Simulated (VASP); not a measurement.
# LaS (Fm-3m) in VASP: single point with PBEsol+D3(BJ)

Aim: the single point of LaS with PBEsol+D3(BJ).

Program: VASP 6.6.1. These are calculated values, not measurements. Logs are shortened: lines on timing, memory, paths and dates and some standing lists are left out, and cuts for length are marked.

## Step 1: The cell of the first run

It takes space group Fm-3m (No. 225, cubic). Conventional cell: a = 5.854 Å, b = 5.854 Å, c = 5.854 Å, α = 90.00°, β = 90.00°, γ = 90.00°. La (site symmetry m-3m) has 6 S at 2.93 Å within 3.9 Å. Within 3.9 Å of S (site symmetry m-3m) lie 6 La at 2.93 Å.

## Step 2: Single point, PBEsol+D3(BJ), collinear spin, zero start

The input, INCAR:

```
SYSTEM = LaS
PREC = Accurate ; ENCUT = 500
EDIFF = 1E-6 ; ISMEAR = -1
SIGMA = 0.15 ; LREAL = .FALSE.
LASPH = .TRUE. ; NELM = 200
ALGO = Normal ; ISIF = 2
LWAVE = .FALSE. ; LCHARG = .FALSE.
ISPIN = 2 ; MAGMOM = 0 0
LORBIT = 11 ; LMAXMIX = 6
GGA = PS ; IVDW = 12
NBANDS = 20 ; GGA_COMPAT = .FALSE.
```

The input, KPOINTS:

```
Automatic mesh
0
G
  8 8 8
  0 0 0
```

The input, POSCAR:

```
LaS
1.0
    0.0000000000      2.9270000000      2.9270000000
    2.9270000000      0.0000000000      2.9270000000
    2.9270000000      2.9270000000      0.0000000000
La S
1 1
Direct
    0.0000000000      0.0000000000      0.0000000000
    0.5000000000      0.5000000000      0.5000000000
```

Potentials or basis: VASP PAW PBE potentials, release 64 (La, S).

The run is started by

```
$ cat potpaw_PBE.64/La/POTCAR potpaw_PBE.64/S/POTCAR > POTCAR
$ mpirun -np 1 vasp_std > vasp.out
```

OUTCAR:

```text
SYSTEM = LaS
   PREC = Accurate
   ENCUT = 500
   EDIFF = 1E-6
   ISMEAR = -1
   LREAL = .FALSE.
   LASPH = .TRUE.
   NELM = 200
   ISIF = 2
   ISPIN = 2
   LORBIT = 11
   GGA = PS
   IVDW = 12
 IVDW          = 12

 ion  position               nearest neighbor table
   1  0.000  0.000  0.000-   2 2.93   2 2.93   2 2.93   2 2.93   2 2.93   2 2.93
   2  0.500  0.500  0.500-   1 2.93   1 2.93   1 2.93   1 2.93   1 2.93   1 2.93

  LATTYP: Found a face centered cubic cell.
 ALAT       =     5.8540000000

  Lattice vectors:

 A1 = (   0.0000000000,   2.9270000000,   2.9270000000)
 A2 = (   2.9270000000,   0.0000000000,   2.9270000000)
 A3 = (   2.9270000000,   2.9270000000,   0.0000000000)

Analysis of symmetry for initial positions (statically):
=====================================================================
 Subroutine PRICEL returns:
 Original cell was already a primitive cell.

 Routine SETGRP: Setting up the symmetry group for a
 face centered cubic supercell.

 Subroutine GETGRP returns: Found 48 space group operations
 (whereof 48 operations were pure point group operations)
 out of a pool of 48 trial point group operations.

The static configuration has the point symmetry O_h .

Analysis of symmetry for dynamics (positions and initial velocities):
=====================================================================
 Subroutine PRICEL returns:
 Original cell was already a primitive cell.

 Routine SETGRP: Setting up the symmetry group for a
 face centered cubic supercell.

 Subroutine GETGRP returns: Found 48 space group operations
 (whereof 48 operations were pure point group operations)
 out of a pool of 48 trial point group operations.

The dynamic configuration has the point symmetry O_h .

Analysis of structural, dynamic, and magnetic symmetry:
=====================================================================
 Subroutine PRICEL returns:
 Original cell was already a primitive cell.

 Routine SETGRP: Setting up the symmetry group for a
 face centered cubic supercell.

 Subroutine GETGRP returns: Found 48 space group operations
 (whereof 48 operations were pure point group operations)
 out of a pool of 48 trial point group operations.

The overall configuration has the point symmetry O_h .

 Subroutine INISYM returns: Found 48 space group operations
 (whereof 48 operations are pure point group operations),
 and found     1 'primitive' translations

----------------------------------------------------------------------------------------

                                     Primitive cell

  volume of cell :      50.1531

  direct lattice vectors                    reciprocal lattice vectors
     0.000000000  2.927000000  2.927000000    -0.170823369  0.170823369  0.170823369
     2.927000000  0.000000000  2.927000000     0.170823369 -0.170823369  0.170823369
     2.927000000  2.927000000  0.000000000     0.170823369  0.170823369 -0.170823369

  length of vectors
     4.139403097  4.139403097  4.139403097     0.295874754  0.295874754  0.295874754

  position of ions in fractional coordinates (direct lattice)
     0.000000000  0.000000000  0.000000000
     0.500000000  0.500000000  0.500000000

  ion indices of the primitive-cell ions
   primitive index   ion index
                 1           1
                 2           2

----------------------------------------------------------------------------------------

 KPOINTS: Automatic mesh

Automatic generation of k-mesh.
 Grid dimensions read from file:
 generate k-points for:    8    8    8

 Generating k-lattice:

  Cartesian coordinates                     Fractional coordinates (reciprocal lattice)
    -0.021352921  0.021352921  0.021352921     0.125000000  0.000000000  0.000000000
     0.021352921 -0.021352921  0.021352921     0.000000000  0.125000000  0.000000000
     0.021352921  0.021352921 -0.021352921     0.000000000  0.000000000  0.125000000

  Length of vectors
     0.036984344  0.036984344  0.036984344

  Shift w.r.t. Gamma in fractional coordinates (k-lattice)
     0.000000000  0.000000000  0.000000000

 Subroutine IBZKPT returns following result:
 ===========================================

 Found     29 irreducible k-points:

 Following reciprocal coordinates:
            Coordinates               Weight
  0.000000  0.000000  0.000000      1.000000
  0.125000  0.000000  0.000000      8.000000
  0.250000  0.000000  0.000000      8.000000
  0.375000  0.000000  0.000000      8.000000
  0.500000  0.000000  0.000000      4.000000
  0.125000  0.125000  0.000000      6.000000
[... 16 lines left out ...]
  0.500000  0.250000  0.125000     48.000000
 -0.375000  0.250000  0.125000     24.000000
 [... further k-points ...]
   k-points           NKPTS =     29   k-points in BZ     NKDIM =     29   number of bands    NBANDS=     20
   number of dos      NEDOS =    301   number of ions     NIONS =      2
   total plane-waves  NPLWV =  27000
   dimension x,y,z NGX =    30 NGY =   30 NGZ =   30
   dimension x,y,z NGXF=    60 NGYF=   60 NGZF=   60
   ions per type =               1   1
   NGX,Y,Z   is equivalent  to a cutoff of  12.05, 12.05, 12.05 a.u.
   NGXF,Y,Z  is equivalent  to a cutoff of  24.10, 24.10, 24.10 a.u.
 SYSTEM =  LaS
   PREC   = accura    normal or accurate (medium, high low for compatibility)
   ISTART =      0    job   : 0-new  1-cont  2-samecut
   ICHARG =      2    charge: 1-file 2-atom 10-const
   ISPIN  =      2    spin polarized calculation?
   LNONCOLLINEAR =      F non collinear calculations
   LSORBIT =      F    spin-orbit coupling
   LASPH  =      T    aspherical Exc in radial PAW
   ENCUT  =  500.0 eV  36.75 Ry    6.06 a.u.   7.55  7.55  7.55*2*pi/ulx,y,z
   NELM   =    200;   NELMIN=  2; NELMDL= -5     # of ELM steps
   EDIFF  = 0.1E-05   stopping-criterion for ELM
   LREAL  =      F    real-space projection
   EDIFFG = 0.1E-04   stopping-criterion for IOM
   NSW    =      0    number of steps for IOM
   IBRION =     -1    ionic relax: 0-MD 1-quasi-New 2-CG
   NFREE  =      0    steps in history (QN), initial steepest desc. (CG)
   ISIF   =      2    stress and relaxation
   ISYM   =      2    0-nonsym 1-usesym 2-fastsym
   POTIM  = 0.5000    time-step for ionic-motion
   TEBEG  =    0.0;   TEEND  =   0.0 temperature during run
   PSTRESS=    0.0 pullay stress
   NELECT =      17.0000    total number of electrons
   NUPDOWN=      -1.0000    fix difference up-down
   EMIN   =  10.00;   EMAX   =-10.00  energy-range for DOS
   EFERMI =   0.00;   METHOD = LEGACY
   ISMEAR =    -1;   SIGMA  =   0.15  broadening in eV -4-tet -1-fermi 0-gaus
   EFERMI_NEDOS =   21; number of points for ismear=-14 and -15
   IALGO  =     38    algorithm
   IMIX   =      4    mixing-type and parameters
     AMIX     =   0.40;   BMIX     =  1.00
     AMIX_MAG =   1.60;   BMIX_MAG =  1.00
  volume/ion in A,a.u.               =      25.08       169.23
  Fermi-wavevector in a.u.,A,eV,Ry     =   1.141454  2.157035 17.727265  1.302917
  Thomas-Fermi vector in A             =   2.278154
   LORBIT       =     11    0 simple, 1 ext, 2 COOP (PROOUT), +10 PAW based schemes
   GGA     = PS    functional components
   LHFCALC =     F    Hartree Fock is set to
   AEXX    =    0.0000 exact exchange contribution
   IVDW    =    12    specifies the selected vdW correction
   LEPSILON=     F    determine dielectric tensor
   LRPA    =     F    only Hartree local field effects (RPA)
 spin polarized calculation
  energy-cutoff  :      500.00
  volume of cell :       50.15
 maximum number of plane-waves:      1287
   NGX = 15   NGY = 15   NGZ = 15

 number of electron      16.9999997 magnetization      -0.0002346

 number of electron      16.9999997 magnetization       0.0000071

 Free energy of the ion-electron system (eV)
  ---------------------------------------------------
  ext. energy  EPLUGINS =         0.00000000
  ---------------------------------------------------
  free energy    TOTEN  =       -14.23096755 eV

  energy without entropy =      -14.15066711  energy(sigma->0) =      -14.19081733

 E-fermi :   8.7362     XC(G=0): -10.2403

 val. band max:        8.5911684547   @ k =  -0.3750   0.3750   0.1250
 cond. band min:       8.7897813690   @ k =   0.3750   0.1250   0.0000
 fundamental gap:      0.1986129143
 Fermi energy:         8.7361834046

 spin component 1

 k-point     1 :       0.0000    0.0000    0.0000
  band No.  band energies     occupation
      1     -24.2287      1.00000
      2      -7.7436      1.00000
      3      -7.7436      1.00000
      4      -7.7436      1.00000
      5      -5.0850      1.00000
      6       5.5491      1.00000
[... 12 lines left out ...]
     19      11.3747      0.00000
     20      11.3747      0.00000
[... 507 lines left out ...]
 k-point    24 :      -0.3750    0.2500    0.1250
  band No.  band energies     occupation
      1     -24.1385      1.00000
      2      -8.7561      1.00000
      3      -8.0310      1.00000
      4      -7.8931      1.00000
      5      -3.9828      1.00000
      6       3.6200      1.00000
[... 12 lines left out ...]
     19      13.4303      0.00000
     20      14.3089      0.00000

 [... further k-points ...]

 spin component 2

 k-point     1 :       0.0000    0.0000    0.0000
  band No.  band energies     occupation
      1     -24.2287      1.00000
      2      -7.7436      1.00000
      3      -7.7436      1.00000
      4      -7.7436      1.00000
      5      -5.0850      1.00000
      6       5.5491      1.00000
[... 12 lines left out ...]
     19      11.3747      0.00000
     20      11.3747      0.00000
[... 507 lines left out ...]
 k-point    24 :      -0.3750    0.2500    0.1250
  band No.  band energies     occupation
      1     -24.1385      1.00000
      2      -8.7561      1.00000
      3      -8.0309      1.00000
      4      -7.8931      1.00000
      5      -3.9828      1.00000
      6       3.6200      1.00000
[... 12 lines left out ...]
     19      13.4303      0.00000
     20      14.3089      0.00000

 [... further k-points ...]

------------------------ aborting loop because EDIFF is reached ----------------------------------------

 Edisp (eV)   -0.86212

 E8    (eV) :    -0.6174

  FORCE on cell =-STRESS in cart. coord.  units (eV):
  Direction    XX          YY          ZZ          XY          YZ          ZX
  --------------------------------------------------------------------------------------
  -------------------------------------------------------------------------------------
  Total      -1.54259    -1.54259    -1.54259     0.00000    -0.00000     0.00000
  in kB     -49.27915   -49.27915   -49.27915     0.00000    -0.00000     0.00000
  external pressure =      -49.28 kB  Pullay stress =        0.00 kB

 VOLUME and BASIS-vectors are now :
 -----------------------------------------------------------------------------
  energy-cutoff  :      500.00
  volume of cell :       50.15
      direct lattice vectors                 reciprocal lattice vectors
     0.000000000  2.927000000  2.927000000    -0.170823369  0.170823369  0.170823369
     2.927000000  0.000000000  2.927000000     0.170823369 -0.170823369  0.170823369
     2.927000000  2.927000000  0.000000000     0.170823369  0.170823369 -0.170823369

 POSITION                                       TOTAL-FORCE (eV/Angst)
 -----------------------------------------------------------------------------------
      0.00000      0.00000      0.00000         0.000000      0.000000      0.000000
      2.92700      2.92700      2.92700        -0.000000     -0.000000     -0.000000
 -----------------------------------------------------------------------------------
    total drift:                               -0.000000      0.000000      0.000000

  FREE ENERGIE OF THE ION-ELECTRON SYSTEM (eV)
  ---------------------------------------------------
  free  energy   TOTEN  =       -15.0930838612 eV

  energy  without entropy=      -15.0127834204  energy(sigma->0) =      -15.05293364

 total charge

# of ion       s       p       d       f       tot
--------------------------------------------------
    1        2.019   5.632   0.739   0.180   8.571
    2        1.317   2.412   0.000   0.000   3.729
--------------------------------------------------
tot          3.336   8.044   0.739   0.180  12.299

 magnetization (x)

# of ion       s       p       d       f       tot
--------------------------------------------------
    1       -0.000   0.000   0.000   0.000   0.000
    2        0.000   0.000   0.000   0.000   0.000
--------------------------------------------------
tot         -0.000   0.000   0.000   0.000   0.000
```

Wall time 68 s (1 thread of Intel Xeon Platinum 8259CL at 2.50GHz (Skylake/Cascade Lake), shared host); peak memory 0.23 GiB.

Results:

- Free energy: -15.0931 eV
- Pressure: -4.9 GPa
- Net moment: 0.00 μB per cell
- Valence electrons inside the program's atomic spheres: La 8.57; S 3.73
- Dispersion energy per atom: -0.431 eV

Caveat: three body term missing; the cell stands under tension; the PAW data sets were made with another functional, which shifts forces and pressure a little; spin-orbit coupling is left out, which moves the levels of the heavy elements.
